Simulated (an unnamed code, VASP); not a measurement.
# ZnF2: VASP beside the unnamed code

Aim: how closely do two programs agree when they are given the same cell, functional and k mesh? Of the first pair: The structure shown is the start of the unnamed-code relaxation below; VASP solves that cell, so the two are compared at the walk's first step.

Method: plane waves, with VASP 6.6.1 beside it; PBE, in the unnamed code.

## 1. The starting structure

The cell holds 3 atoms: 1 Zn and 2 F. Its edges and angles: a = 2.781 Å, b = 2.781 Å, c = 27.809 Å, α = 90.0°, β = 90.0°, γ = 90.0°. Vacuum lies along c. The height across the vacuum is the one that the program set for its solve, not the one typed.

## 2. The unnamed code: relaxation, PBE

The unnamed code runs on its default PAW (the set named soft_2) files.

The two programs are compared at the cell with which this relaxation starts, whose forces are those of its first step.

input.yaml reads:

```yaml
crystal:
  lattice:
    - [2.78067485, 0.0, 0.0]
    - [0.0, 2.78067485, 0.0]
    - [0.0, 0.0, 18.6675]
  atoms:
    - { symbol: Zn, position: [0.0, 0.0, 0.5] }
    - { symbol: F, position: [0.5, 0.0, 0.55369536] }
    - { symbol: F, position: [0.0, 0.5, 0.44630464] }
  periodic: [true, true, false]
kpoints:
  mp_grid: { grid: [8, 8, 1] }
scf:
  occupations: { method: fermi_dirac, width: 0.05 }
hamiltonian:
  xc: pbe
  pseudopotentials: { kind: paw }
output:
  forces: true
  stress: true
relax:
  f_tol: 0.02
  max_steps: 50
  cell: {}
```

On the command line:

```bash
dft run input.yaml --threads 4 --pin off --max-ram 8192MiB --backend cpu --events-out ev --progress --plain --runs-dir out
```

Numbers of over 12 decimals in the logs are rounded to 6 here.

Log:

```text
Warning: crystal.periodic: the lattice vector that does not repeat stood 0.000° off the slab's normal, 18.668 Å along it as the deck builds it. The run solves the slab on a vector along the normal, 27.809 Å long, with every atom where it was (on the deck's vector they left 16.66 Å outside them, and the widest stretch free of ions among them is 1.00 Å). A fractional position that the run reports is one of the run's ce [...]
crystal.periodic: the lattice vector that does not repeat stood 0.000° off the slab's normal, 18.668 Å along it as the deck builds it. The run solves the slab on a vector along the normal, 27.809 Å long, with every atom where it was (on the deck's vector they left 16.66 Å outside them, and the widest stretch free of ions among them is 1.00 Å). A fractional position that the run reports is one of the run's cell, which [...]
Engine: dft, aarch64-unknown-linux-gnu
Pseudopotentials: kind: paw
Pseudopotential: Zn, paw, valence charge 12, recommended cutoff 420 eV (normal), Zn.paw
Pseudopotential: F, paw, valence charge 7, recommended cutoff 420 eV (normal), F.paw
Functional definition: PBE
  parameter kappa = 0.804
  parameter beta = 0.066725
  exchange = pbe_x(kappa = kappa, mu = beta*pi^2/3)
  correlation = pbe_c(beta = beta)
Crystal: 3 atoms, lattice volume = 215.027 Å³
Basis set: ecut = 420 eV, 4273 PW (Γ), exchange–correlation on 40×40×384 points (8 copies of the dense FFT grid, shifted against one another)
Bands: 17, of which v1, the nominal top of the filled ones, is band 13 counted from 1 (12 counted from 0)
Symmetry: 8 space group operations
Space group: P-4m2 (ITA 115), of the structure as read, at distance tolerance 6.0e-5 Å
k-points: 15 of 64
Non-local potential: Zn, projectors of the file, l = 0: 2, l = 1: 2, l = 2: 3, l = 3: 1
Non-local potential: F, projectors of the file, l = 0: 2, l = 1: 2, l = 2: 1
PAW form: soft (Blöchl's): semilocal exchange-correlation on the pseudo side does not see the compensation charge
PAW one-centre angular grid: Zn, 590 points (default); XC on 64 Gauss nodes
PAW one-centre angular grid: F, 110 points (default); XC on 64 Gauss nodes
Initial density: superposition of atomic densities (neutral atoms: chi_scale 0, normalization atom), corrected by the library's trained network
Initial wavefunctions: pseudopotential atomic-orbital guess
Functional: x = pbe(κ = 0.804, μ = 0.219515), c = pbe(β = 0.066725)
SCF iter   1: F=—  HF=-4934.534027 eV  |F-HF|=—  |Δ(HF+E_count)|=         —  Δρ=1.28e-3  dr2=4.79e-3  ethr=1.77e-3  ⟨swp⟩=9.9  Hψ=1980  notcnv=0
preconditioner: auto → none  [insulator: Δε(μ)=4.426 eV  Ē_g=16.469 eV  σ=0.050 eV  W_gap=1.00  n_scr=16 (ndim 8)  ℏωp=12.9 eV  f_vac=0.831  D(μ)=0.00/eV (n_scr^D=0)  ε∞_Penn≈1.6]
SCF iter   2: F=—  HF=-4934.534830 eV  |F-HF|=—  |Δ(HF+E_count)|=   8.03e-4  Δρ=7.91e-4  dr2=9.67e-4  ethr=1.84e-5  ⟨swp⟩=3.5  Hψ=801  notcnv=0
[...]
SCF iter   2: F=—  HF=-4936.698788 eV  |F-HF|=—  |Δ(HF+E_count)|=   9.01e-4  Δρ=4.66e-4  dr2=2.51e-4  ethr=1.02e-5  ⟨swp⟩=2.7  Hψ=434  notcnv=0
SCF iter   3: F=—  HF=-4936.698774 eV  |F-HF|=—  |Δ(HF+E_count)|=   1.49e-5  Δρ=1.32e-4  dr2=2.45e-5  ethr=9.65e-7  ⟨swp⟩=2.3  Hψ=436  notcnv=0
SCF iter   4: F=—  HF=-4936.698791 eV  |F-HF|=—  |Δ(HF+E_count)|=   1.77e-5  Δρ=6.70e-5  dr2=4.33e-6  ethr=9.43e-8  ⟨swp⟩=2.5  Hψ=478  notcnv=0
SCF iter   5: F=—  HF=-4936.698792 eV  |F-HF|=—  |Δ(HF+E_count)|=   3.41e-7  Δρ=1.65e-5  dr2=2.27e-7  ethr=1.67e-8  ⟨swp⟩=2.7  Hψ=520  notcnv=0
SCF iter   6: F=-4936.698792 eV  HF=-4936.698792 eV  |F-HF|=1.89e-8  |Δ(HF+E_count)|=   2.27e-7  Δρ=4.62e-6  dr2=3.34e-8  ethr=5.94e-10  ⟨swp⟩=5.4  Hψ=1080  notcnv=0
SCF 13 converged in 6 iterations: F = -4936.698792 eV  dr2 = 3.34e-8
relax step  13: F+E_penalty+E_count = -4936.69879185 eV  Δ(F+E_penalty+E_count) = +2.521e-3 eV  max|allowed force component| = 3.595e-3 eV/Å  Δτ_max = 0.0208 Å  P = +0.007 N/m  Ω = 320.705 Å³  energy of the carried Pulay correction = -1.067e-2 eV  fix = [c, alpha, beta]  reactions: c +0.000 N/m  (6 SCF iters, dr2 threshold 1.54e-7 eV, accepted)
[...]
relax step  14: F+E_penalty+E_count = -4936.71056986 eV  Δ(F+E_penalty+E_count) = -1.178e-2 eV  max|allowed force component| = 5.562e-4 eV/Å  Δτ_max = 0.0000 Å  P = +0.093 N/m  Ω = 320.705 Å³  fix = [c, alpha, beta]  reactions: c +0.000 N/m  stress off target by 9.28e-2 N/m on what of the cell is left free  SCF on the basis re-selected at this cell (its energy is not comparable with the rows above)  (7 SCF iters)
[...]
relax step  15: F+E_penalty+E_count = -4936.70970219 eV  Δ(F+E_penalty+E_count) = +8.677e-4 eV  max|allowed force component| = 8.633e-4 eV/Å  Δτ_max = 0.0071 Å  P = +0.006 N/m  Ω = 322.592 Å³  energy of the carried Pulay correction = -1.086e-3 eV  fix = [c, alpha, beta]  reactions: c +0.000 N/m  (6 SCF iters, dr2 threshold 1.49e-8 eV, accepted)
[...]
relax step  16: F+E_penalty+E_count = -4936.71081003 eV  Δ(F+E_penalty+E_count) = -1.108e-3 eV  max|allowed force component| = 6.079e-4 eV/Å  Δτ_max = 0.0000 Å  P = +0.014 N/m  Ω = 322.592 Å³  fix = [c, alpha, beta]  reactions: c +0.000 N/m  stress off target by 1.36e-2 N/m on what of the cell is left free  SCF on the basis re-selected at this cell (its energy is not comparable with the rows above)  (6 SCF iters)
basis re-selected at this cell: Δ(F+E_penalty+E_count) = -1.108e-3 eV, ΔP = +0.008 N/m vs the last step (what re-selecting the basis moved, of the pressure what is left beyond the Pulay correction that the steps carried, after the strain that the cell walked since its last selection, with what the two solves' SCF thresholds leave and, on support functions, any second-order correction that the steps lacked; it is no m [...]
SCF converged after 6 iterations
Free energy (F): -4936.710810 eV
Harris-Foulkes:  -4936.710810 eV  (|F-HF|=1.35e-7)
Internal energy: -4936.710810 eV  (E = F + TS)
E sigma→0 (E₀):  -4936.710810 eV
Fermi energy:    -6.435438 eV
--- Per-component energies (eV) ---
  E_band       = -359.010344
  E_kinetic    = 541.361784
  E_local      = -35102.515420  (includes V_loc(G=0)·N_el)
  E_nonlocal   = 769.928448
  E_hartree    = 17113.385628
  E_xc         = -293.699487
  E_vxc        = -252.500796  (∫ρ·V_xc dr)
  E_paw        = -2236.622457  (= ΣΔE_a)
  E_vpaw       = -542.059389  (= ΣTr[D̂ρ^β])
  E_aug_tail   = 0.003805  (compensation charges beyond the density's cutoff)
  E_ewald      = 14271.446889
  E_smearing   = -0.000000  (= −TS)
  E_closure    = 0.000000  (closes the sum)
  Σ components = -4936.710810   (vs F -4936.710810, Δ=0.00e0)
--- Forces (eV/Å), atoms counted from 1 ---
  atom   1  Zn     0.00000000    -0.00000000     0.00000000
  atom   2  F      0.00000000    -0.00000000    -0.00060787
  atom   3  F      0.00000000    -0.00000000     0.00060787
  max |Σ_I F_I| component: 1.97e-16 eV/Å
--- 2D stress c σ (N/m, compression-positive) ---
        0.013558      -0.000000       0.000000
       -0.000000       0.013558      -0.000000
        0.000000      -0.000000       0.000000
  P = ½ c Tr σ = 0.0136 N/m
--- Relaxed structure (12 steps of the walk, 12 accepted, 4 SCFs on fresh bases) ---
  F+E_penalty+E_count = -4936.71081003 eV   max|allowed force component| = 6.079e-4 eV/Å   (the final SCF, on the basis selected at the relaxed cell)
  cell:  # Å, volume = 322.5915 Å³
    - [3.405888, 0, 0]
    - [0, 3.405888, 0.0]
    - [0, 0.0, 27.809433]
  atoms:
    - { symbol: Zn, position: [0, 0, 0.335633] }
    - { symbol: F, position: [0.5, 0, 0.368630] }
    - { symbol: F, position: [0, 0.5, 0.302635] }
```

The job ended after 36 s (4 threads of Arm Neoverse N1, shared host; peak memory 0.52 GiB).

The column dr2 measures how far the density is from self-consistency, as an energy; F and HF (Harris–Foulkes) agree once it is small.

## 3. VASP: single point, PBE, start cell, pair 1

The same cell, functional, mesh and smearing now go to VASP, with its own data sets.

Lines of VASP's logs that name or quote its potential files are left out.

INCAR reads:

```
SYSTEM = ZnF2
PREC = Accurate
ENCUT = 520
EDIFF = 1E-06
NELM = 120
ISMEAR = -1
SIGMA = 0.05
LREAL = .FALSE.
ALGO = Normal
GGA = PE
NBANDS = 19
LORBIT = 11
LWAVE = .FALSE.
LCHARG = .FALSE.
ISIF = 2
LDIPOL = .TRUE.
IDIPOL = 3
DIPOL = 0.5 0.5 0.336
LVHAR = .TRUE.
LASPH = .TRUE.
GGA_COMPAT = .FALSE.
EFERMI = MIDGAP
NELMDL = -8
KPAR = 2
```

POSCAR reads:

```
ZnF2
1.0
    2.7806750000      0.0000000000      0.0000000000
    0.0000000000      2.7806750000      0.0000000000
    0.0000000000      0.0000000000     27.8094330000
Zn F
1 2
Direct
    0.0000000000      0.0000000000      0.3356325172
    0.4999998202      0.0000000000      0.3716763301
    0.0000000000      0.4999998202      0.2995887043
```

KPOINTS reads:

```
Automatic mesh
0
Gamma
8 8 1
0 0 0
```

PAW data sets: Zn and F (PBE family, release 64).

On the command line:

```bash
mpirun -np 2 vasp_std
```

Log:

```text
[banner, memory and clock lines left out]
running    2 mpi-ranks, on    1 nodes
 distrk:  each k-point on    1 cores,    2 groups
 distr:  one band on    1 cores,    1 groups

 POSCAR found type information on POSCAR ZnF
 POSCAR found :  2 types and       3 ions
 LDA part: xc-table for (Slater+PW92), standard interpolation
 POSCAR, INCAR and KPOINTS ok, starting setup
 FFT: planning ... GRIDC
 FFT: planning ... GRID_SOFT
 FFT: planning ... GRID
 WAVECAR not read
 entering main loop
       N       E                     dE             d eps       ncg     rms          rms(c)
DAV:   1     0.247803961751E+03    0.24780E+03   -0.10856E+04   586   0.109E+03
DAV:   2     0.188859793904E+02   -0.22892E+03   -0.21473E+03   762   0.279E+02
DAV:   3    -0.100097541591E+02   -0.28896E+02   -0.28839E+02   678   0.125E+02
DAV:   4    -0.104778163985E+02   -0.46806E+00   -0.46788E+00   720   0.184E+01
DAV:   5    -0.104810256867E+02   -0.32093E-02   -0.32092E-02   707   0.144E+00
DAV:   6    -0.104810685920E+02   -0.42905E-04   -0.42905E-04   709   0.155E-01
DAV:   7    -0.104810693355E+02   -0.74343E-06   -0.74335E-06   729   0.183E-02
DAV:   8    -0.104810693482E+02   -0.12777E-07   -0.12775E-07   515   0.248E-03    0.214E+01
DAV:   9    -0.884520115525E+01    0.16359E+01   -0.50303E+00   904   0.434E+01    0.139E+01
DAV:  10    -0.890075080459E+01   -0.55550E-01   -0.14745E+00   635   0.100E+01    0.383E+00
DAV:  11    -0.887911730028E+01    0.21634E-01   -0.19643E-01   829   0.698E+00    0.388E-01
DAV:  12    -0.887763783833E+01    0.14795E-02   -0.38001E-02   791   0.803E+00    0.253E-01
DAV:  13    -0.887783377436E+01   -0.19594E-03   -0.61537E-03   810   0.200E+00    0.845E-02
DAV:  14    -0.887808758265E+01   -0.25381E-03   -0.20128E-03   830   0.110E+00    0.651E-02
DAV:  15    -0.887809830281E+01   -0.10720E-04   -0.95885E-04   801   0.903E-01    0.189E-02
DAV:  16    -0.887816236954E+01   -0.64067E-04   -0.17099E-04   699   0.266E-01    0.190E-02
DAV:  17    -0.887820790017E+01   -0.45531E-04   -0.90784E-05   720   0.949E-02    0.117E-02
DAV:  18    -0.887825458637E+01   -0.46686E-04   -0.24377E-05   704   0.128E-01    0.431E-03
DAV:  19    -0.887826442769E+01   -0.98413E-05   -0.10037E-05   749   0.418E-02    0.487E-03
DAV:  20    -0.887827231050E+01   -0.78828E-05   -0.25276E-06   568   0.264E-02    0.393E-03
DAV:  21    -0.887827361285E+01   -0.13023E-05   -0.17347E-06   606   0.398E-02    0.123E-03
DAV:  22    -0.887827428700E+01   -0.67415E-06   -0.74141E-07   552   0.890E-03
   1 F= -.88782743E+01 E0= -.88782743E+01  d E =-.791368E-20
```

[end of part 1 of 2]

[Lines on the potential files, build, host, timing and source positions are cut from VASP's logs without a mark.]

[Logs are printed without paths, hosts, clocks, repeated set-up lines and the standing remarks that a program may print on its own settings, such as how far it seeks lower states.]

[Hosts, paths, dates, database ids (printed as entryN), source tags and the programs' standing remarks are cut or masked in the printed files.]

[VASP runs that did not converge can be left out without a line of their own.]
